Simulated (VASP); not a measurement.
Write the native input for VASP 6.6.1 that does the following.

* Task: electric field gradients
* Functional: PBEsol
* Potentials or basis: VASP PAW PBE potentials, release 64 (Sc_sv, Hg)
* Cutoff: 520 eV
* k mesh: 12 × 12 × 12
* Occupations: fermi-dirac, width 0.08 eV
* Spin: no spin polarisation
* Dipole correction: no
* Further INCAR settings: ALGO = Normal; EDIFF = 1e-08; NBANDS = 18

The structure of ScHg lies in POSCAR:

```
ScHg
1.0
    3.4915615467      0.0000000000      0.0000000000
    0.0000000000      3.4915615467      0.0000000000
    0.0000000000      0.0000000000      3.4915615467
Sc Hg
1 1
Direct
    0.5000000000      0.5000000000      0.5000000000
    0.0000000000      0.0000000000      0.0000000000
```

The input as run:

INCAR

```
  PREC = Accurate
  ENCUT = 520
  EDIFF = 1E-8
  ISMEAR = -1
  SIGMA = 0.08
  LREAL = False
  LASPH = True
  NELM = 60
  ALGO = Normal
  ISIF = 2
  LWAVE = False
  LCHARG = False
  GGA = PS
  LEFG = True
  NBANDS = 18
```

KPOINTS

```
Automatic mesh
0
Gamma
  12 12 12
```

Potentials or basis: VASP PAW PBE potentials, release 64 (Sc_sv, Hg).

Run with:

```bash
$ cat potpaw_PBE.64/Sc_sv/POTCAR potpaw_PBE.64/Hg/POTCAR > POTCAR
$ mpirun -np 1 vasp_std > vasp.out
```

It gave:

The pressure is -1.6 GPa, the band gap on the k mesh is zero (an odd number of electrons rules out a gap without spin polarisation) and the largest electric field gradient by atom is under 0.05 V/Å² on every atom.

Caveat: the PAW data sets were made with another functional, which shifts forces and pressure a little; spin-orbit coupling is left out, which moves the levels of the heavy elements.

Run time: 88 s on 1 thread of Intel Xeon 8259CL (shared host), peak memory 0.21 GiB.
